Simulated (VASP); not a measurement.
# How plane-wave cutoff and PAW data sets change a VASP run on CuTe, part 2 of 3

How sensitive are energy, pressure and forces of CuTe to the plane-wave cutoff and PAW data sets? The series runs use PBEsol. The start is a cell from a database of measured crystal structures.

VASP 6.6.1, plane waves and PAW; the level of theory is named at each step.

Still holding for the runs below: This run has no spin polarisation, although Cu can carry a moment. The k-mesh is coarse for a metal.

So far. Step 6 (Plane-wave cutoff: ENCUT = 340): Against the run before the energy moves by -2.66 meV an atom and the pressure by +0.72 GPa, after 19 cycles in 16 s.

## (7) Plane-wave cutoff: ENCUT = 380

Level of this step: PBEsol, no spin polarisation; plane waves and PAW (Cu, Te) (VASP).

File INCAR:

```
SYSTEM = CuTe
PREC = Accurate
ENCUT = 380
EDIFF = 1E-06
NELM = 100
ISMEAR = -1
SIGMA = 0.05
LREAL = .FALSE.
ALGO = Normal
GGA = PS
NBANDS = 23
LASPH = .TRUE.
LORBIT = 11
LWAVE = .FALSE.
LCHARG = .FALSE.
KPAR = 4
ISIF = 2
```

File POSCAR:

```
CuTe
1.0
    3.1550000000      0.0000000000      0.0000000000
    0.0000000000      4.0920000000      0.0000000000
    0.0000000000      0.0000000000      6.9560000000
Cu Te
2 2
Direct
    0.0000000000      0.5000000000      0.4527000000
    0.5000000000      0.0000000000      0.5473000000
    0.0000000000      0.0000000000      0.2213000000
    0.5000000000      0.5000000000      0.7787000000
```

File KPOINTS:

```
Automatic mesh
0
Gamma
6 5 3
0 0 0
```

The projector-augmented-wave data sets are Cu and Te (PBE family, release 64).

Run with:

```sh
> mpirun -np 4 vasp_std
```

The log of the run:

```text
[... set-up lines as in an earlier step ...]
 entering main loop
       N       E                     dE             d eps       ncg     rms          rms(c)
DAV:   1     0.207836842656E+03    0.20784E+03   -0.11741E+04  1104   0.132E+03
DAV:   2    -0.382900629019E+01   -0.21167E+03   -0.20215E+03  1104   0.290E+02
DAV:   3    -0.171759869996E+02   -0.13347E+02   -0.12920E+02  1459   0.967E+01
DAV:   4    -0.176912447048E+02   -0.51526E+00   -0.51446E+00  1472   0.165E+01
[...]
DAV:  17    -0.157728188178E+02    0.25171E-05   -0.10141E-06   902   0.192E-02    0.116E-01
DAV:  18    -0.157728164315E+02    0.23863E-05   -0.53620E-06  1244   0.103E-02    0.469E-02
DAV:  19    -0.157728162783E+02    0.15320E-06   -0.41601E-07   671   0.479E-03
   1 F= -.15772816E+02 E0= -.15767708E+02  d E =-.102171E-01
```

The job ended after 16 s (4 MPI ranks of AMD EPYC 7R43, shared host; peak memory 0.59 GiB; 58 s of CPU time).

OUTCAR, selected parts (step 7):

```text
  Total       -0.7504486     -2.1223926     -1.7527574      0.0000000      0.0000000      0.0000000
  in kB      -13.3886562    -37.8653304    -31.2707160      0.0000000      0.0000000      0.0000000
  external PRESSURE =     -27.5082342 kB  Pullay stress =       0.0000000 kB

 POSITION                                       TOTAL-FORCE (eV/Angst)
 -----------------------------------------------------------------------------------
      0.00000      2.04600      3.14898         0.000000      0.000000      0.132728
      1.57750      0.00000      3.80702         0.000000      0.000000     -0.132728
      0.00000      0.00000      1.53936         0.000000      0.000000      0.377774
      1.57750      2.04600      5.41664         0.000000      0.000000     -0.377774
 -----------------------------------------------------------------------------------
    total drift:                               -0.000000      0.000000      0.000000

  FREE ENERGIE OF THE ION-ELECTRON SYSTEM (eV)
  ---------------------------------------------------
  free  energy   TOTEN  =       -15.7728162783 eV

  energy  without entropy=      -15.7625991679  energy(sigma->0) =      -15.76770772

[... 1 part as in an earlier step ...]

[... 2 further parts left out ...]
[key lines of the parts left out:]
E-fermi :   6.3888
```

Against the run before the energy moves by +1.76 meV an atom and the pressure by -0.15 GPa, after 19 cycles in 16 s.

## (8) Plane-wave cutoff: ENCUT = 470

Edit INCAR of step 7 so:

```diff
@@ -2,3 +2,3 @@
 PREC = Accurate
-ENCUT = 380
+ENCUT = 470
 EDIFF = 1E-06
```

POSCAR is that of step 7.

KPOINTS is that of step 7.

Run with:

```sh
> mpirun -np 4 vasp_std
```

The log of the run:

```text
[... set-up lines as in an earlier step ...]
 entering main loop
       N       E                     dE             d eps       ncg     rms          rms(c)
DAV:   1     0.225521730438E+03    0.22552E+03   -0.13434E+04  1104   0.156E+03
DAV:   2    -0.542103644881E+00   -0.22606E+03   -0.21657E+03  1104   0.314E+02
DAV:   3    -0.170308613482E+02   -0.16489E+02   -0.15872E+02  1456   0.109E+02
DAV:   4    -0.176809452529E+02   -0.65008E+00   -0.64861E+00  1424   0.188E+01
[...]
DAV:  17    -0.157680435940E+02    0.25216E-05   -0.11425E-06   916   0.220E-02    0.116E-01
DAV:  18    -0.157680411413E+02    0.24527E-05   -0.54105E-06  1237   0.111E-02    0.481E-02
DAV:  19    -0.157680409726E+02    0.16868E-06   -0.40003E-07   643   0.428E-03
   1 F= -.15768041E+02 E0= -.15762933E+02  d E =-.102165E-01
```

It took 21 s on 4 MPI ranks; peak memory 0.71 GiB; 74 s of CPU time.

From OUTCAR (step 8):

```text
  Total       -0.7337004     -2.0966495     -1.7336516      0.0000000      0.0000000      0.0000000
  in kB      -13.0898538    -37.4060498    -30.9298522      0.0000000      0.0000000      0.0000000
  external PRESSURE =     -27.1419186 kB  Pullay stress =       0.0000000 kB

 POSITION                                       TOTAL-FORCE (eV/Angst)
 -----------------------------------------------------------------------------------
      0.00000      2.04600      3.14898         0.000000      0.000000      0.132500
      1.57750      0.00000      3.80702         0.000000      0.000000     -0.132500
      0.00000      0.00000      1.53936         0.000000      0.000000      0.375509
      1.57750      2.04600      5.41664         0.000000      0.000000     -0.375509
 -----------------------------------------------------------------------------------
    total drift:                                0.000000      0.000000     -0.000000

  FREE ENERGIE OF THE ION-ELECTRON SYSTEM (eV)
  ---------------------------------------------------
  free  energy   TOTEN  =       -15.7680409726 eV

  energy  without entropy=      -15.7578245009  energy(sigma->0) =      -15.76293274

[... 1 part as in an earlier step ...]

[... 2 further parts left out ...]
[key lines of the parts left out:]
E-fermi :   6.3879
```

Against the run before the energy moves by +1.19 meV an atom and the pressure by +0.04 GPa, after 19 cycles in 21 s.

## (9) Plane-wave cutoff: ENCUT = 590

Edit INCAR of step 8 so:

```diff
@@ -2,3 +2,3 @@
 PREC = Accurate
-ENCUT = 470
+ENCUT = 590
 EDIFF = 1E-06
```

POSCAR is that of step 8.

KPOINTS is that of step 8.

Run with:

```sh
> mpirun -np 4 vasp_std
```

The log of the run:

```text
[... set-up lines as in an earlier step ...]
 entering main loop
       N       E                     dE             d eps       ncg     rms          rms(c)
DAV:   1     0.241237275421E+03    0.24124E+03   -0.15487E+04  1104   0.186E+03
DAV:   2     0.207912286543E+01   -0.23916E+03   -0.22979E+03  1104   0.339E+02
DAV:   3    -0.169038083823E+02   -0.18983E+02   -0.18207E+02  1467   0.120E+02
DAV:   4    -0.176717388266E+02   -0.76793E+00   -0.76600E+00  1393   0.208E+01
[...]
DAV:  17    -0.157696405288E+02    0.26377E-05   -0.14573E-06   979   0.205E-02    0.104E-01
DAV:  18    -0.157696388448E+02    0.16840E-05   -0.51498E-06  1188   0.129E-02    0.391E-02
DAV:  19    -0.157696388450E+02   -0.20964E-09   -0.31166E-07   622   0.371E-03
   1 F= -.15769639E+02 E0= -.15764531E+02  d E =-.102164E-01
```

Wall time 31 s (4 MPI ranks); peak memory 0.86 GiB; 1.9 min of CPU time.

Parts of OUTCAR (step 9):

```text
  Total       -0.6536532     -2.0139119     -1.6512822      0.0000000      0.0000000      0.0000000
  in kB      -11.6617418    -35.9299392    -29.4603113      0.0000000      0.0000000      0.0000000
  external PRESSURE =     -25.6839974 kB  Pullay stress =       0.0000000 kB

 POSITION                                       TOTAL-FORCE (eV/Angst)
 -----------------------------------------------------------------------------------
      0.00000      2.04600      3.14898         0.000000      0.000000      0.132998
      1.57750      0.00000      3.80702         0.000000      0.000000     -0.132998
      0.00000      0.00000      1.53936         0.000000      0.000000      0.375666
      1.57750      2.04600      5.41664         0.000000      0.000000     -0.375666
 -----------------------------------------------------------------------------------
    total drift:                                0.000000     -0.000000     -0.000000

  FREE ENERGIE OF THE ION-ELECTRON SYSTEM (eV)
  ---------------------------------------------------
  free  energy   TOTEN  =       -15.7696388450 eV

  energy  without entropy=      -15.7594224414  energy(sigma->0) =      -15.76453064

[... 1 part as in an earlier step ...]

[... 2 further parts left out ...]
[key lines of the parts left out:]
E-fermi :   6.3880
```

Against the run before the energy moves by -0.40 meV an atom and the pressure by +0.15 GPa, after 19 cycles in 31 s.

## (10) The plane-wave cutoff series as a table

This step: convergence of PBEsol results with the cutoff; plane waves and PAW (VASP 6.6.1).

This step runs nothing: it gathers the runs above.

Differences are taken from the run with ENCUT = 590. Results of the series, by row:

| setting | status | energy less the reference (meV/atom) | pressure (GPa) | largest force difference (meV/Å) | SCF cycles | wall time (s) |
| --- | --- | --- | --- | --- | --- | --- |
| ENCUT = 180 | converged | 2525 | -173 | 248 | 19 | 6 |
| ENCUT = 220 | converged | 301.3 | -38.11 | 96.72 | 18 | 9 |
| ENCUT = 270 | converged | 14.94 | -6.729 | 20.81 | 19 | 14 |
| ENCUT = 300 | converged | 0.1074 | -3.321 | 3.494 | 19 | 13 |
| ENCUT = 340 | converged | -2.557 | -2.6 | 3.364 | 19 | 16 |
| ENCUT = 380 | converged | -0.7943 | -2.751 | 2.108 | 19 | 16.2 |
| ENCUT = 470 | converged | 0.3995 | -2.714 | 0.498 | 19 | 21 |
| ENCUT = 590 | converged | 0 | -2.568 | 0 | 19 | 31 |

## (11) PAW data sets: minimal 64: Cu Te

This step: PBEsol, no spin polarisation; plane waves and PAW (Cu, Te) (VASP 6.6.1).

Data sets differ in which electrons are valence and how hard the partial waves are.

Edit INCAR of step 9 so:

```diff
@@ -2,3 +2,3 @@
 PREC = Accurate
-ENCUT = 590
+ENCUT = 400
 EDIFF = 1E-06
```

POSCAR is that of step 9.

KPOINTS is that of step 9.

Run with:

```sh
> mpirun -np 4 vasp_std
```

The log of the run:

```text
[... set-up lines as in an earlier step ...]
 entering main loop
       N       E                     dE             d eps       ncg     rms          rms(c)
DAV:   1     0.213429670649E+03    0.21343E+03   -0.12117E+04  1104   0.139E+03
DAV:   2    -0.240745486526E+01   -0.21584E+03   -0.20653E+03  1104   0.299E+02
DAV:   3    -0.171117779771E+02   -0.14704E+02   -0.14071E+02  1442   0.102E+02
DAV:   4    -0.176859880969E+02   -0.57421E+00   -0.57323E+00  1461   0.179E+01
DAV:   5    -0.177061203154E+02   -0.20132E-01   -0.20131E-01  1710   0.334E+00    0.161E+01
DAV:   6    -0.185642844434E+02   -0.85816E+00   -0.34791E+01  1318   0.158E+02    0.119E+01
DAV:   7    -0.157846058477E+02    0.27797E+01   -0.93479E+00  1429   0.883E+01    0.362E+00
DAV:   8    -0.158191356096E+02   -0.34530E-01   -0.14872E+00  1782   0.249E+01    0.242E+00
DAV:   9    -0.157699167280E+02    0.49219E-01   -0.37183E-01  1668   0.151E+01    0.172E+00
DAV:  10    -0.157802101013E+02   -0.10293E-01   -0.46270E-02  1378   0.666E+00    0.128E+00
DAV:  11    -0.157701501754E+02    0.10060E-01   -0.15128E-02  1410   0.417E+00    0.188E-01
DAV:  12    -0.157698896838E+02    0.26049E-03   -0.69158E-03  1775   0.133E+00    0.861E-02
DAV:  13    -0.157699619931E+02   -0.72309E-04   -0.70394E-04  1519   0.224E-01    0.177E-01
DAV:  14    -0.157699324517E+02    0.29541E-04   -0.31911E-05  1430   0.411E-02    0.203E-01
DAV:  15    -0.157699136240E+02    0.18828E-04   -0.20249E-05  1370   0.310E-02    0.191E-01
DAV:  16    -0.157699077880E+02    0.58361E-05   -0.38468E-06  1330   0.103E-02    0.147E-01
DAV:  17    -0.157699052697E+02    0.25183E-05   -0.11331E-06   937   0.214E-02    0.114E-01
DAV:  18    -0.157699030088E+02    0.22609E-05   -0.53356E-06  1216   0.107E-02    0.457E-02
DAV:  19    -0.157699028926E+02    0.11621E-06   -0.36149E-07   650   0.423E-03
   1 F= -.15769903E+02 E0= -.15764794E+02  d E =-.102170E-01
```

It took 20 s on 4 MPI ranks; peak memory 0.64 GiB.

From OUTCAR (step 11):

```text
   ENCUT  =  400.0 eV  29.40 Ry    5.42 a.u.   5.15  6.67 11.34*2*pi/ulx,y,z

   NELECT =      34.0000    total number of electrons

 E-fermi :   6.3885

 k-point     1 :       0.0000    0.0000    0.0000
  band No.  band energies     occupation
    ...
     11       3.8722      2.00000
     12       4.0737      2.00000
     13       4.1385      2.00000
     14       4.5556      2.00000
     15       5.4369      2.00000
     16       6.6391      0.01323
     17       7.8928      0.00000
     18       8.1839      0.00000
     19       8.8392      0.00000
     20       9.5695      0.00000
    ...

  Total       -0.7888221     -2.1611769     -1.7921744      0.0000000      0.0000000      0.0000000
  in kB      -14.0732731    -38.5572756    -31.9739502      0.0000000      0.0000000      0.0000000
  external PRESSURE =     -28.2014997 kB  Pullay stress =       0.0000000 kB

 POSITION                                       TOTAL-FORCE (eV/Angst)
 -----------------------------------------------------------------------------------
      0.00000      2.04600      3.14898         0.000000      0.000000      0.132054
      1.57750      0.00000      3.80702         0.000000      0.000000     -0.132054
      0.00000      0.00000      1.53936         0.000000      0.000000      0.376886
      1.57750      2.04600      5.41664         0.000000      0.000000     -0.376886
 -----------------------------------------------------------------------------------
    total drift:                                0.000000      0.000000     -0.000000

  FREE ENERGIE OF THE ION-ELECTRON SYSTEM (eV)
  ---------------------------------------------------
  free  energy   TOTEN  =       -15.7699028926 eV

  energy  without entropy=      -15.7596859241  energy(sigma->0) =      -15.76479441

[... 6 parts as in an earlier step ...]

[... 10 further parts left out ...]
```

This step gave:

```
pressure : -2.820 GPa
```

The series starts at -3.9412 eV an atom and -2.82 GPa, after 19 cycles in 20 s.

## (12) PAW data sets: recommended 54: Cu Te

INCAR is that of step 11.

POSCAR is that of step 11.

KPOINTS is that of step 11.

PAW data sets: Cu and Te (PBE family, release 54).

Run with:

```sh
> mpirun -np 4 vasp_std
```

The log of the run:

```text
[... set-up lines as in an earlier step ...]
 entering main loop
       N       E                     dE             d eps       ncg     rms          rms(c)
[... 19 cycles as in an earlier step ...]
   1 F= -.15769903E+02 E0= -.15764794E+02  d E =-.102170E-01
```

It took 18 s on 4 MPI ranks; peak memory 0.62 GiB.

From OUTCAR (step 12):

```text
[... 6 parts as in an earlier step ...]

[... 1 further part left out ...]
[key lines of the parts left out:]
E-fermi :   6.3885
```

With 34 valence electrons the pressure is -2.82 GPa, +0.00 GPa from the first of the series, after 19 cycles in 18 s.

## (13) PAW data sets: materialsproject 64: Cu pv Te

This step: PBEsol, no spin polarisation; plane waves and PAW (Cu_pv, Te) (VASP 6.6.1).

Edit INCAR of step 12 so:

```diff
@@ -2,3 +2,3 @@
 PREC = Accurate
-ENCUT = 400
+ENCUT = 480
 EDIFF = 1E-06
@@ -10,3 +10,3 @@
 GGA = PS
-NBANDS = 23
+NBANDS = 29
 LASPH = .TRUE.
```

POSCAR is that of step 12.

KPOINTS is that of step 12.

Potentials, in the order of the species: Cu_pv and Te (PBE family, release 64).

Run with:

```sh
> mpirun -np 4 vasp_std
```

The log of the run:

```text
[... set-up lines as in an earlier step ...]
 entering main loop
       N       E                     dE             d eps       ncg     rms          rms(c)
DAV:   1     0.383661883223E+03    0.38366E+03   -0.27976E+04  1760   0.162E+03
DAV:   2     0.344943673333E+01   -0.38021E+03   -0.36728E+03  1452   0.448E+02
DAV:   3    -0.171451374152E+02   -0.20595E+02   -0.20021E+02  1685   0.114E+02
DAV:   4    -0.177250825709E+02   -0.57995E+00   -0.57857E+00  1532   0.184E+01
[...]
DAV:  19    -0.157986959101E+02    0.19424E-05   -0.32993E-07   791   0.288E-03    0.161E-01
DAV:  20    -0.157986892265E+02    0.66837E-05   -0.69902E-06  1412   0.993E-03    0.157E-02
DAV:  21    -0.157986892246E+02    0.18827E-08   -0.37499E-07   719   0.646E-03
   1 F= -.15798689E+02 E0= -.15793572E+02  d E =-.102345E-01
```

Run time: 30 s. Hardware: 4 MPI ranks; peak memory 0.73 GiB.

(Continued in part 3 of 3.)

[Lines on the potential files, build, host, timing and source positions are cut from VASP's logs without a mark.]

[Logs are printed without paths, hosts, clocks, repeated set-up lines and the standing remarks that a program may print on its own settings, such as how far it seeks lower states.]

[Hosts, paths, dates, database ids (printed as entryN), source tags and the programs' standing remarks are cut or masked in the printed files.]

[A measured line is paired with the nearest computed mode of its activity, which favours agreement.]

[In band tables of VASP the shares of atoms and orbitals are scaled to a sum of 1 inside the atoms' spheres.]
